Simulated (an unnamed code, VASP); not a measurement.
# SnTe in two plane-wave programs, part 2 of 2

One calculation is typed for both programs; each brings its own data sets. How far apart do they land? The cell is taken from a series of runs on this material, whose earlier steps may have relaxed, scaled, displaced or heated it; both programs get it as it stands.

VASP 6.6.1 and the unnamed code.

So far. Step 4 (Comparison): Found at a tolerance of 0.01 Å, the end structures differ in symmetry: P-6m2 in the unnamed code, Amm2 in VASP; the atoms lie within 0.05 Å of each other, which can come from where the walks stopped or from unlike electronic states.

**5. The unnamed code: relaxation of cell and atoms, PBEsol, pair 2**

Level of this step: the unnamed code beside VASP: Kohn-Sham DFT, plane waves, PBEsol (unnamed code).

The relaxed volume is the usual yardstick between codes: in a stiff, nearly cubic crystal its relative difference is about their pressure difference at one cell divided by the bulk modulus. This pair takes another cell of the material, with 4 atoms against 2 for the pair before.

The cell is taken from a series of runs on this material, whose earlier steps may have relaxed, scaled, displaced or heated it; both programs get it as it stands.

Contents of input.yaml:

```yaml
crystal:
  lattice:
    - [4.32977095, 0.0, 0.0]
    - [-2.164885475, 3.7496916353, 0.0]
    - [0.0, 0.0, 7.7820881499]
  atoms:
    - { symbol: Sn, position: [0.0, 0.0, 0.5] }
    - { symbol: Sn, position: [0.0, 0.0, 0.0] }
    - { symbol: Te, position: [0.3333333333, 0.6666666667, 0.25] }
    - { symbol: Te, position: [0.6666666667, 0.3333333333, 0.75] }
kpoints:
  mp_grid: { grid: [12, 12, 6] }
hamiltonian:
  xc: pbesol
  pseudopotentials: { kind: paw, paw: { folder: soft_1 }, xc_functional: pbe }
scf:
  occupations: { method: methfessel_paxton, width: 0.2 }
output:
  forces: true
  stress: true
  eigenvalues: true
relax:
  adjacent_minimum: "off"
  f_tol: 0.001
  max_steps: 60
  cell: { stress_tol: 0.01 }
```

Run with:

```console
$ dft run input.yaml --threads 4 --pin off --max-ram 10240MiB --backend cpu --events-out ev --progress --plain --runs-dir out
```

Numbers of over 12 decimals in the logs are rounded to 6 here.

Log:

```text
[...]
Crystal: 4 atoms, lattice volume = 126.345 Å³
Basis set: ecut = 420 eV, 2457 PW (Γ), exchange–correlation on 60×60×108 points (8 copies of the dense FFT grid, shifted against one another)
Bands: 36, of which v1, the nominal top of the filled ones, is band 30 counted from 1 (29 counted from 0)
Symmetry: 24 space group operations
[...]
k-points: 76 of 864
[...]
--- Relaxed structure (4 steps of the walk, 4 accepted, 1 SCFs on fresh bases) ---
[...]
cell:  # Å, volume = 125.8204 Å³
    - [4.304109, 0.0, 0]
    - [-2.152054, 3.727467, 1.273039929201859e-19]
    - [0, 2.64205964409687e-19, 7.842491]
  atoms:
    - { symbol: Sn, position: [0, 0, 0.500000] }
    - { symbol: Sn, position: [0, 0, 0] }
    - { symbol: Te, position: [0.333333, 0.666667, 0.250000] }
    - { symbol: Te, position: [0.666667, 0.333333, 0.75] }
[key lines of the parts left out:]
SCF converged after 6 iterations
Free energy (F): -25703.782403 eV
Fermi energy:    9.458095 eV
P = ⅓ Tr σ = 0.0046 GPa (0.046 kbar)
```

Wall time 13 s (4 threads of Intel Xeon 6975P-C (Granite Rapids), shared host); peak memory 0.64 GiB.

**6. VASP: relaxation of cell and atoms, PBEsol, pair 2**

The same cell, functional, mesh and smearing now go to VASP, with its own data sets.

Contents of INCAR:

```
SYSTEM = SnTe
PREC = Accurate
ENCUT = 500
EDIFF = 1E-07
NELM = 120
ISMEAR = 1
SIGMA = 0.2
LREAL = .FALSE.
ALGO = Normal
GGA = PS
NBANDS = 26
LORBIT = 11
LWAVE = .FALSE.
LCHARG = .FALSE.
ISIF = 3
IBRION = 2
NSW = 80
EDIFFG = -0.005
LASPH = .TRUE.
GGA_COMPAT = .FALSE.
NELMIN = 4
KPAR = 2
```

Contents of POSCAR:

```
SnTe
1.0
    4.3297710000      0.0000000000      0.0000000000
   -2.1648850000      3.7496920000      0.0000000000
    0.0000000000      0.0000000000      7.7820880000
Sn Te
2 2
Direct
    0.0000000000      0.0000000000      0.5000000000
    0.0000000000      0.0000000000      0.0000000000
    0.3333331675      0.6666664889      0.2500000000
    0.6666664682      0.3333332444      0.7500000000
```

Contents of KPOINTS:

```
Automatic mesh
0
Gamma
12 12 6
0 0 0
```

Potentials, in the order of the species: Sn_d and Te (PBE family, release 64).

Run with:

```console
$ mpirun -np 2 vasp_std
```

Log:

```text
[banner, memory and clock lines left out]
running    2 mpi-ranks, on    1 nodes
[...]
[... a notice as in an earlier step ...]

 LDA part: xc-table for (Slater+PW92), standard interpolation
 POSCAR, INCAR and KPOINTS ok, starting setup
[...]
entering main loop
       N       E                     dE             d eps       ncg     rms          rms(c)
DAV:   1     0.322301493125E+03    0.32230E+03   -0.18359E+04  3990   0.175E+03
DAV:   2     0.245864080925E+02   -0.29772E+03   -0.29248E+03  4046   0.431E+02
DAV:   3    -0.147502024982E+02   -0.39337E+02   -0.38575E+02  4924   0.147E+02
DAV:   4    -0.165024785068E+02   -0.17523E+01   -0.17398E+01  4486   0.319E+01
[...]
DAV:  13    -0.164445831305E+02   -0.17662E-06   -0.33291E-06  4698   0.120E-02    0.149E-03
DAV:  14    -0.164445832464E+02   -0.11589E-06   -0.31657E-07  3544   0.259E-03    0.420E-03
DAV:  15    -0.164445831763E+02    0.70100E-07   -0.69512E-08  2210   0.203E-03
   1 F= -.16444583E+02 E0= -.16444119E+02  d E =-.164446E+02
[... from here on, the cycles between the ionic steps are left out ...]
   2 F= -.16444977E+02 E0= -.16444508E+02  d E =-.393442E-03
   3 F= -.16445554E+02 E0= -.16445113E+02  d E =-.970795E-03
   4 F= -.16445542E+02 E0= -.16445235E+02  d E =-.959229E-03
   5 F= -.16445752E+02 E0= -.16445371E+02  d E =-.116855E-02
[...]
reached required accuracy - stopping structural energy minimisation
```

From OUTCAR (step 6):

```text
  Total       -0.0023939     -0.0023939      0.0024164     -0.0000000     -0.0000000      0.0000000
  in kB       -0.0304821     -0.0304821      0.0307677     -0.0000000     -0.0000000      0.0000000
  external PRESSURE =      -0.0100655 kB  Pullay stress =       0.0000000 kB

 POSITION                                       TOTAL-FORCE (eV/Angst)
 -----------------------------------------------------------------------------------
     -2.15171      3.72687      3.92275         0.000000     -0.000000      0.000000
     -2.15171      3.72687     -0.00000         0.000000     -0.000000      0.000000
     -0.00000      2.48458      1.96137         0.000000      0.000000     -0.000000
      2.15171      1.24229      5.88412        -0.000000     -0.000000      0.000000
 -----------------------------------------------------------------------------------
    total drift:                                0.000261      0.000261      0.000000

  FREE ENERGIE OF THE ION-ELECTRON SYSTEM (eV)
  ---------------------------------------------------
  free  energy   TOTEN  =       -16.4457517284 eV

  energy  without entropy=      -16.4446100032  energy(sigma->0) =      -16.44537115

[... 1 part as in an earlier step ...]

[... 3 further parts left out ...]
[key lines of the parts left out:]
E-fermi :   6.7246
```

The run keeps the 24 symmetry operations of its start, so it cannot find a distortion of lower symmetry.

**7. Comparison**

What differs besides the data sets and the points named for the pairs above, as far as they apply: the data sets hold 60 valence electrons in the unnamed code (on its PAW soft_1 files) and 40 in VASP. Total energies have different zeros and are not compared.

Compared:

```
                                         quantity  unnamed   VASP  difference
                                      volume (Å³)  125.82  125.83     -0.01 %
edge a after relaxation, in the typed setting (Å)   4.304   4.303     +0.02 %
edge c after relaxation, in the typed setting (Å)   7.843   7.846     -0.04 %
```

**8. VASP: relaxation of cell and atoms, PBEsol, pair 3**

The relaxed volume is the usual yardstick between codes: in a stiff, nearly cubic crystal its relative difference is about their pressure difference at one cell divided by the bulk modulus.

INCAR is that of step 6.

Contents of POSCAR:

```
SnTe
1.0
    4.3305490000      0.0000000000      0.0000000000
   -2.1652740000      3.7503650000      0.0000000000
    0.0000000000      0.0000000000      7.7810550000
Sn Te
2 2
Direct
    0.0000000000      0.0000000000      0.4999999357
    0.0000000000      0.0000000000      0.0000000000
    0.6666665572      0.3333334222      0.2500000321
    0.3333333452      0.6666668444      0.7499999679
```

KPOINTS is that of step 6.

Run with:

```console
$ mpirun -np 2 vasp_std
```

Log:

```text
[... set-up lines as in an earlier step ...]
 entering main loop
       N       E                     dE             d eps       ncg     rms          rms(c)
DAV:   1     0.321542028866E+03    0.32154E+03   -0.18318E+04  3968   0.175E+03
DAV:   2     0.236077658983E+02   -0.29793E+03   -0.29271E+03  4042   0.433E+02
DAV:   3    -0.148574770472E+02   -0.38465E+02   -0.37692E+02  4958   0.147E+02
DAV:   4    -0.165056825848E+02   -0.16482E+01   -0.16423E+01  4544   0.313E+01
[...]
DAV:  12    -0.164445353221E+02   -0.75909E-06   -0.24347E-06  4208   0.955E-03    0.328E-02
DAV:  13    -0.164445356484E+02   -0.32628E-06   -0.20086E-06  4918   0.972E-03    0.169E-03
DAV:  14    -0.164445357300E+02   -0.81557E-07   -0.16541E-07  2688   0.257E-03
   1 F= -.16444536E+02 E0= -.16444074E+02  d E =-.164445E+02
[... from here on, the cycles between the ionic steps are left out ...]
   2 F= -.16444947E+02 E0= -.16444478E+02  d E =-.411766E-03
   3 F= -.16445558E+02 E0= -.16445117E+02  d E =-.102261E-02
   4 F= -.16445417E+02 E0= -.16445117E+02  d E =-.881256E-03
   5 F= -.16445731E+02 E0= -.16445345E+02  d E =-.119493E-02
   6 F= -.16445702E+02 E0= -.16445332E+02  d E =0.289957E-04
   7 F= -.16445758E+02 E0= -.16445379E+02  d E =-.271835E-04
[...]
reached required accuracy - stopping structural energy minimisation
```

OUTCAR, selected parts (step 8):

```text
  Total       -0.0009448     -0.0009448      0.0012218     -0.0000000      0.0000000      0.0000000
  in kB       -0.0120310     -0.0120310      0.0155580     -0.0000000      0.0000000      0.0000000
  external PRESSURE =      -0.0028347 kB  Pullay stress =       0.0000000 kB

 POSITION                                       TOTAL-FORCE (eV/Angst)
 -----------------------------------------------------------------------------------
      0.00000     -0.00000      3.92307         0.000000     -0.000000      0.000000
     -0.00000      0.00000      0.00000         0.000000     -0.000000      0.000000
      2.15159      1.24222      1.96153        -0.000000      0.000000     -0.000000
     -0.00000      2.48444      5.88460         0.000000     -0.000000      0.000000
 -----------------------------------------------------------------------------------
    total drift:                                0.000261     -0.000261      0.000298

  FREE ENERGIE OF THE ION-ELECTRON SYSTEM (eV)
  ---------------------------------------------------
  free  energy   TOTEN  =       -16.4457578462 eV

  energy  without entropy=      -16.4446209806  energy(sigma->0) =      -16.44537889

[... 2 parts as in an earlier step ...]

[... 2 further parts left out ...]
[key lines of the parts left out:]
E-fermi :   6.7247
```

**9. The unnamed code: relaxation of cell and atoms, PBEsol, pair 3**

The same cell, functional, mesh and smearing now go to the unnamed code, which takes its cutoff from its data sets.

The cell is taken from a series of runs on this material, whose earlier steps may have relaxed, scaled, displaced or heated it; both programs get it as it stands.

input.yaml, the sections that differ from step 5:

```yaml
crystal:
  lattice:
    - [4.3305488141, 0.0, 0.0]
    - [-2.1652744071, 3.7503652854, 0.0]
    - [0.0, 0.0, 7.7810546589]
  atoms:
    - { symbol: Sn, position: [0.0, 0.0, 0.5] }
    - { symbol: Sn, position: [0.0, 0.0, 0.0] }
    - { symbol: Te, position: [0.6666666667, 0.3333333333, 0.25] }
    - { symbol: Te, position: [0.3333333333, 0.6666666667, 0.75] }
# kpoints, hamiltonian, scf, output, relax: as in step 5
```

Run with:

```console
$ dft run input.yaml --threads 4 --pin off --max-ram 10240MiB --backend cpu --events-out ev --progress --plain --runs-dir out
```

Log:

```text
[...]
Crystal: 4 atoms, lattice volume = 126.373 Å³
Basis set: ecut = 420 eV, 2457 PW (Γ), exchange–correlation on 60×60×108 points (8 copies of the dense FFT grid, shifted against one another)
Bands: 36, of which v1, the nominal top of the filled ones, is band 30 counted from 1 (29 counted from 0)
Symmetry: 24 space group operations
[...]
k-points: 76 of 864
[...]
--- Relaxed structure (5 steps of the walk, 5 accepted, 1 SCFs on fresh bases) ---
[...]
cell:  # Å, volume = 125.8317 Å³
    - [4.304187, 2.8691761154777175e-11, 0.0]
    - [-2.152094, 3.727536, 0.0]
    - [0.0, 0.0, 7.842905]
  atoms:
    - { symbol: Sn, position: [0, 0, 0.500000] }
    - { symbol: Sn, position: [0, 0, 0.0] }
    - { symbol: Te, position: [0.666667, 0.333333, 0.250000] }
    - { symbol: Te, position: [0.333333, 0.666667, 0.750000] }
[key lines of the parts left out:]
SCF converged after 7 iterations
Free energy (F): -25703.782404 eV
Fermi energy:    9.456706 eV
P = ⅓ Tr σ = 0.0002 GPa (0.002 kbar)
```

Run time: 13 s. Hardware: 4 threads of Intel Xeon 6975P-C (Granite Rapids), shared host; peak memory 0.64 GiB.

**10. Differences**

What differs besides the data sets and the points named for the pairs above, as far as they apply: the data sets hold 60 valence electrons in the unnamed code (on its PAW soft_1 files) and 40 in VASP. Total energies have different zeros and are not compared.

Both answers:

```
                                         quantity  unnamed   VASP  difference
                                      volume (Å³)  125.83  125.82     +0.01 %
edge a after relaxation, in the typed setting (Å)   4.304   4.303     +0.02 %
edge c after relaxation, in the typed setting (Å)   7.843   7.846     -0.04 %
```

**11. What came out**

```json
{"difference in edge b after relaxation, in the typed setting (relaxation of cell and atoms, PBEsol, pair 1)": "0.082 %", "difference in edge c after relaxation, in the typed setting (relaxation of cell and atoms, PBEsol, pair 2)": "-0.038 %", "difference in edge c after relaxation, in the typed setting (relaxation of cell and atoms, PBEsol, pair 3)": "-0.041 %"}
```

**Reading.** The difference in edge b after relaxation, in the typed setting is 0.082 % (relaxation of cell and atoms, PBEsol, pair 1), within the 1.2 % picked in this series as the mark of a large difference, as far as the stopping tolerances let one tell. The data sets hold unlike numbers of valence electrons (30 in the unnamed code and 20 in VASP and 60 in the unnamed code and 40 in VASP), so part of the differences may come from the potentials. 4 further pairs of this series are not shown here. How closely two codes agree says nothing of how well the functional describes the real material.

[Lines on the potential files, build, host, timing and source positions are cut from VASP's logs without a mark.]

[Logs are printed without paths, hosts, clocks, repeated set-up lines and the standing remarks that a program may print on its own settings, such as how far it seeks lower states.]

[Hosts, paths, dates, database ids (printed as entryN), source tags and the programs' standing remarks are cut or masked in the printed files.]

[VASP runs that did not converge can be left out without a line of their own.]
